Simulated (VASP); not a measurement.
# LiF (Griceite) with PBE + D3(BJ): from relaxation to properties, part 2 of 2

Wanted: the relaxed cell of LiF (Griceite) and its properties. The start is a cell from a database of measured crystal structures.

VASP 6.6.1; PBE with D3(BJ); plane waves and PAW (Li_sv, F).

So far, gap on the k-mesh (eV): step 2 (full relaxation (PBE + D3(BJ))) 9.39; step 6 (total and projected DOS (PBE + D3(BJ))) 9.38.

## Step 7: Independent-particle dielectric function (PBE + D3(BJ))

LOPTICS sums transitions from filled to empty bands. NBANDS is raised for it.

Input file INCAR:

```
SYSTEM = LiF
PREC = Accurate
ENCUT = 650
EDIFF = 1E-06
NELM = 100
ISMEAR = 0
SIGMA = 0.05
LREAL = .FALSE.
ALGO = Normal
GGA = PE
IVDW = 12
NBANDS = 21
LORBIT = 11
LWAVE = .FALSE.
LCHARG = .FALSE.
KPAR = 2
LOPTICS = .TRUE.
NEDOS = 1500
CSHIFT = 0.1
```

Input file POSCAR:

```
LiF
1.0
    0.0000000000      1.9919231069      1.9919231069
    1.9919231069      0.0000000000      1.9919231069
    1.9919231069      1.9919231069      0.0000000000
Li F
1 1
Direct
    0.0000000000      0.0000000000      0.0000000000
    0.5000000000      0.5000000000      0.5000000000
```

Input file KPOINTS:

```
Automatic mesh
0
Gamma
14 14 14
0 0 0
```

The projector-augmented-wave data sets are Li_sv and F (PBE family, release 64).

The run is started by

```sh
$ mpirun -np 2 vasp_std
```

The job ended after 8.4 s (2 MPI ranks of Intel Xeon 6975P-C (Granite Rapids), shared host; peak memory 0.36 GiB; 14 s of CPU time).

These are independent-particle spectra without excitons or local fields, and fine structure depends on the mesh and on CSHIFT.

This step gave:

| Quantity | Value |
| --- | --- |
| SCF cycles | 12 |
| bands | 21 |
| Fermi energy | -0.5883 eV |
| pressure | -0.05720 GPa |

The imaginary dielectric function, xx has structure finer than the step of the table below, so its rows give means over 0.5 eV, whole bins alone (the curve runs from 0 to 24.9 eV). Peaks (eV: height): 11.48: 3.14, 12.08: 2.60, 13.37: 1.73, 17.39: 3.19, 19.79: 3.75, 21.51: 3.23.

The imaginary dielectric function, xx by photon energy; means over each step:

```
photon energy (eV)  imaginary dielectric function, xx
               0.5                             4.5e-4
               1.0                             9.0e-4
               1.5                            0.00136
               2.0                            0.00184
               2.5                            0.00241
               3.0                            0.00298
               3.5                            0.00361
               4.0                            0.00433
               4.5                            0.00516
               5.0                            0.00617
               5.5                            0.00736
               6.0                            0.00886
               6.5                             0.0108
               7.0                             0.0134
               7.5                             0.0171
               8.0                             0.0228
               8.5                             0.0330
               9.0                             0.0617
               9.5                              0.293
              10.0                              0.648
              10.5                               1.02
              11.0                               1.69
              11.5                               2.59
              12.0                               2.33
              12.5                               1.92
              13.0                               1.54
              13.5                               1.48
              14.0                               1.16
              14.5                              0.916
              15.0                              0.813
              15.5                              0.539
              16.0                              0.657
              16.5                               1.03
              17.0                               1.54
              17.5                               2.53
              18.0                               1.24
              18.5                              0.877
              19.0                               1.46
              19.5                               2.47
              20.0                               3.52
              20.5                               2.68
              21.0                               2.41
              21.5                               2.94
              22.0                               1.83
              22.5                              0.713
              23.0                              0.393
              23.5                              0.336
              24.0                              0.338
              24.5                              0.276
```

Real dielectric function, xx against photon energy:

photon energy (eV), real dielectric function, xx and a bar from the least value:
```
      0.0       2.06 #####################
      0.5       2.06 #####################
      1.0       2.06 #####################
      1.5       2.07 #####################
      2.0       2.07 #####################
      2.5       2.08 #####################
      3.0       2.10 #####################
      3.5       2.11 #####################
      4.0       2.13 #####################
      4.5       2.16 #####################
      5.0       2.19 #####################
      5.5       2.22 ######################
      6.0       2.26 ######################
      6.5       2.31 ######################
      7.0       2.37 ######################
      7.5       2.44 #######################
      8.0       2.54 ########################
      8.5       2.68 ########################
      9.0       2.89 ##########################
      9.5       3.26 ############################
     10.0       3.32 ############################
     10.5       3.37 ############################
     11.0       3.66 ##############################
     11.5       2.51 #######################
     12.0       2.18 #####################
     12.5       1.69 ###################
     13.0       1.04 ###############
     13.5       1.12 ###############
     14.0       1.08 ###############
     14.5       1.43 #################
     15.0       1.33 ################
     15.5       1.78 ###################
     16.0       2.20 ######################
     16.5       2.35 ######################
     17.0       2.60 ########################
     17.5       1.07 ###############
     18.0       1.04 ###############
     18.5       1.77 ###################
     19.0       2.36 ######################
     19.5       2.93 ##########################
     20.0       1.18 ################
     20.5       0.38 ###########
     21.0       0.51 ############
     21.5      -0.14 ########
     22.0      -1.49 
     22.5      -0.91 ###
     23.0      -0.37 #######
     23.5      -0.05 ########
     24.0       0.11 #########
     24.5       0.35 ###########
```

The mean of ε2 over directions passes 5 % of its top at 9.43 eV, against a least direct gap of 9.39 eV on this mesh, so absorption sets in close to the direct gap.

## Step 8: Volume scan with PBE + D3(BJ)

An equation of state needs energies on both sides of the minimum, all on one mesh and cutoff.

INCAR, as its differences from that of step 7:

```diff
@@ -11,3 +11,3 @@
 IVDW = 12
-NBANDS = 21
+NBANDS = 11
 LORBIT = 11
@@ -16,4 +16,2 @@
 KPAR = 2
-LOPTICS = .TRUE.
-NEDOS = 1500
-CSHIFT = 0.1
+ISIF = 2
```

Input file POSCAR:

```
LiF
1.0
    0.0000000000      1.9512602051      1.9512602051
    1.9512602051      0.0000000000      1.9512602051
    1.9512602051      1.9512602051      0.0000000000
Li F
1 1
Direct
    0.0000000000      0.0000000000      0.0000000000
    0.5000000000      0.5000000000      0.5000000000
```

Input file KPOINTS:

```
Automatic mesh
0
Gamma
10 10 10
0 0 0
```

The run is started by

```sh
$ mpirun -np 2 vasp_std
```

Run time: 3.8 s. Hardware: 2 MPI ranks; peak memory 0.27 GiB; 5.7 s of CPU time.

The scan keeps the cell's shape and the fractional positions fixed.

Numbers from this step:

```
bands                          : 11
irreducible k-points           : 47
free energy (TOTEN)            : -9.979 eV
Fermi energy                   : -0.0123 eV
pressure                       : 5.406 GPa
valence top at k               : 0, 0, 0
gap on the k-mesh              : 9.984 eV
least direct gap on the k-mesh : 9.984 eV
```

The pressure here is 5.41 GPa.

## Step 9: Volume scan with PBE + D3(BJ) (run 2)

INCAR is that of step 8.

Input file POSCAR:

```
LiF
1.0
    0.0000000000      1.9650019269      1.9650019269
    1.9650019269      0.0000000000      1.9650019269
    1.9650019269      1.9650019269      0.0000000000
Li F
1 1
Direct
    0.0000000000      0.0000000000      0.0000000000
    0.5000000000      0.5000000000      0.5000000000
```

KPOINTS is that of step 8.

The run is started by

```sh
$ mpirun -np 2 vasp_std
```

It took 3.8 s on 2 MPI ranks; peak memory 0.27 GiB; 5.7 s of CPU time.

This step gave:

```yaml
free_energy_toten: -9.989 eV
fermi_energy: -0.1655 eV
pressure: 3.384 GPa
gap_on_the_k_mesh: 9.776 eV
least_direct_gap_on_the_k_mesh: 9.776 eV
```

The pressure falls from 5.41 to 3.38 GPa.

The run ends at a pressure of 3.38 GPa.

## Step 10: Volume scan with PBE + D3(BJ) (run 3)

INCAR is that of step 9.

Input file POSCAR:

```
LiF
1.0
    0.0000000000      1.9785540926      1.9785540926
    1.9785540926      0.0000000000      1.9785540926
    1.9785540926      1.9785540926      0.0000000000
Li F
1 1
Direct
    0.0000000000      0.0000000000      0.0000000000
    0.5000000000      0.5000000000      0.5000000000
```

KPOINTS is that of step 9.

The run is started by

```sh
$ mpirun -np 2 vasp_std
```

The job ended after 3.4 s (2 MPI ranks; peak memory 0.26 GiB).

The pressure falls from 3.38 to 1.56 GPa.

The run ends at a pressure of 1.56 GPa.

## Step 11: Volume scan with PBE + D3(BJ) (run 4)

INCAR is that of step 10.

Input file POSCAR:

```
LiF
1.0
    0.0000000000      1.9919231069      1.9919231069
    1.9919231069      0.0000000000      1.9919231069
    1.9919231069      1.9919231069      0.0000000000
Li F
1 1
Direct
    0.0000000000      0.0000000000      0.0000000000
    0.5000000000      0.5000000000      0.5000000000
```

KPOINTS is that of step 10.

The run is started by

```sh
$ mpirun -np 2 vasp_std
```

Elapsed: 3.2 s, on 2 MPI ranks; peak memory 0.27 GiB; 4.9 s of CPU time.

The pressure falls from 1.56 to -0.07 GPa, so it vanishes between these two volumes.

## Step 12: Volume scan with PBE + D3(BJ) (run 5)

INCAR is that of step 11.

Input file POSCAR:

```
LiF
1.0
    0.0000000000      2.0051150351      2.0051150351
    2.0051150351      0.0000000000      2.0051150351
    2.0051150351      2.0051150351      0.0000000000
Li F
1 1
Direct
    0.0000000000      0.0000000000      0.0000000000
    0.5000000000      0.5000000000      0.5000000000
```

KPOINTS is that of step 11.

The run is started by

```sh
$ mpirun -np 2 vasp_std
```

Elapsed: 3.6 s, on 2 MPI ranks; peak memory 0.27 GiB; 5.4 s of CPU time.

The pressure falls from -0.07 to -1.55 GPa.

The run ends at a pressure of -1.55 GPa.

## Step 13: Volume scan with PBE + D3(BJ) (run 6)

INCAR is that of step 12.

Input file POSCAR:

```
LiF
1.0
    0.0000000000      2.0181356274      2.0181356274
    2.0181356274      0.0000000000      2.0181356274
    2.0181356274      2.0181356274      0.0000000000
Li F
1 1
Direct
    0.0000000000      0.0000000000      0.0000000000
    0.5000000000      0.5000000000      0.5000000000
```

KPOINTS is that of step 12.

The run is started by

```sh
$ mpirun -np 2 vasp_std
```

It took 3.6 s on 2 MPI ranks; peak memory 0.26 GiB; 5.7 s of CPU time.

The pressure falls from -1.55 to -2.88 GPa.

The run ends at a pressure of -2.88 GPa.

## Step 14: Volume scan with PBE + D3(BJ) (run 7)

A prediction first. A parabola through the 6 pressures of evenly scaled cells so far, P = -0.08 -78.0 t +171 t² GPa with t = ln(V/V₁) and V₁ the volume at scale 1, gives -4.04 GPa at t = +0.0583.

INCAR is that of step 13.

Input file POSCAR:

```
LiF
1.0
    0.0000000000      2.0309903411      2.0309903411
    2.0309903411      0.0000000000      2.0309903411
    2.0309903411      2.0309903411      0.0000000000
Li F
1 1
Direct
    0.0000000000      0.0000000000      0.0000000000
    0.5000000000      0.5000000000      0.5000000000
```

KPOINTS is that of step 13.

The run is started by

```sh
$ mpirun -np 2 vasp_std
```

The job ended after 2.8 s (2 MPI ranks; peak memory 0.26 GiB; 4.3 s of CPU time).

The pressure falls from -2.88 to -4.08 GPa. The parabola predicted -4.04 GPa, +0.03 GPa off.

## Step 15: Side by side

Times are for 2 MPI ranks of Intel Xeon 6975P-C (Granite Rapids), shared host. The series side by side:

```
no.  volume scale  energy above the lowest point (meV/atom)  pressure (GPa)  gap on the k-mesh (eV)   time  memory (GiB)
  1          0.94                                      10.6           5.406                   9.984  3.8 s          0.27
  2          0.96                                       5.3           3.384                   9.776  3.8 s          0.27
  3          0.98                                      1.83           1.561                   9.576  3.4 s          0.26
  4             1                                      0.13        -0.07469                   9.385  3.2 s          0.27
  5          1.02                                         0          -1.551                   9.204  3.6 s          0.27
  6          1.04                                       1.3          -2.879                   9.031  3.6 s          0.26
  7          1.06                                      3.86          -4.075                   8.865  2.8 s          0.26
```

## Step 16: Fit for PBE + D3(BJ)

This step: Birch-Murnaghan fit, PBE with D3(BJ); plane waves and PAW (VASP 6.6.1).

Derived from the runs above.

Numbers from this step:

```yaml
pressure_derivative_of_the_bulk_modulus: 3.822
r_m_s_error_of_the_fit: 1.14e-5 eV/atom
minimum_inside_the_sampled_range: yes
bulk_modulus: 75.89 GPa
equilibrium_volume_of_the_fit: 7.997 Å³/atom
```

The energy above the fitted minimum by volume:

```
volume (Å³/atom)  energy above the fitted minimum (eV/atom)
           7.429                                     0.0107
           7.587                                    0.00542
           7.745                                    0.00196
           7.903                                     2.5e-4
           8.062                                     1.2e-4
           8.220                                    0.00142
           8.378                                    0.00398
```

The fitted volume lies +1.18 % from the relaxed one. At a finite cutoff and mesh the minimum of the energy and the zero of the stress don't quite coincide, and the relaxation stops at a threshold.

## Step 17: What came out

* relaxed volume: 7.903 Å³/atom
* relaxed conventional cell a, b, c: 3.984, 3.984, 3.984 Å
* space group after relaxing, within 0.02 Å: Fm-3m (No. 225)
* band gap: 9.38 eV, direct
* gap among the points of the DOS mesh alone, an upper bound: 9.38 eV
* strongest peak of ε2, mean over directions: 19.8 eV
* ε1 at zero frequency, no local fields, mean: 2.06
* bulk modulus from the fit: 75.9 GPa
* volume from the fit: 8.00 Å³/atom

What this shows: With PBE + D3(BJ), LiF (Griceite) relaxes to 7.903 Å³/atom in space group Fm-3m (held by the symmetry of the run), has a direct gap of 9.38 eV and has a bulk modulus of 75.9 GPa. Against the listed cell the volume lies -3.3 %. Band structure (PBE + D3(BJ)): The path shows a nearly direct (within 0.01 eV) gap of 9.38 eV (valence top between K and Γ, conduction bottom at Γ). Semilocal functionals usually underestimate gaps. No search among competing phases was made, and a listed structure need not be the one stable at ambient conditions. All values are for a static lattice at zero temperature.

[Lines on the potential files, build, host, timing and source positions are cut from VASP's logs without a mark.]

[Logs are printed without paths, hosts, clocks, repeated set-up lines and the standing remarks that a program may print on its own settings, such as how far it seeks lower states.]

[Hosts, paths, dates, database ids (printed as entryN), source tags and the programs' standing remarks are cut or masked in the printed files.]

[A measured line is paired with the nearest computed mode of its activity, which favours agreement.]

[In band tables of VASP the shares of atoms and orbitals are scaled to a sum of 1 inside the atoms' spheres.]
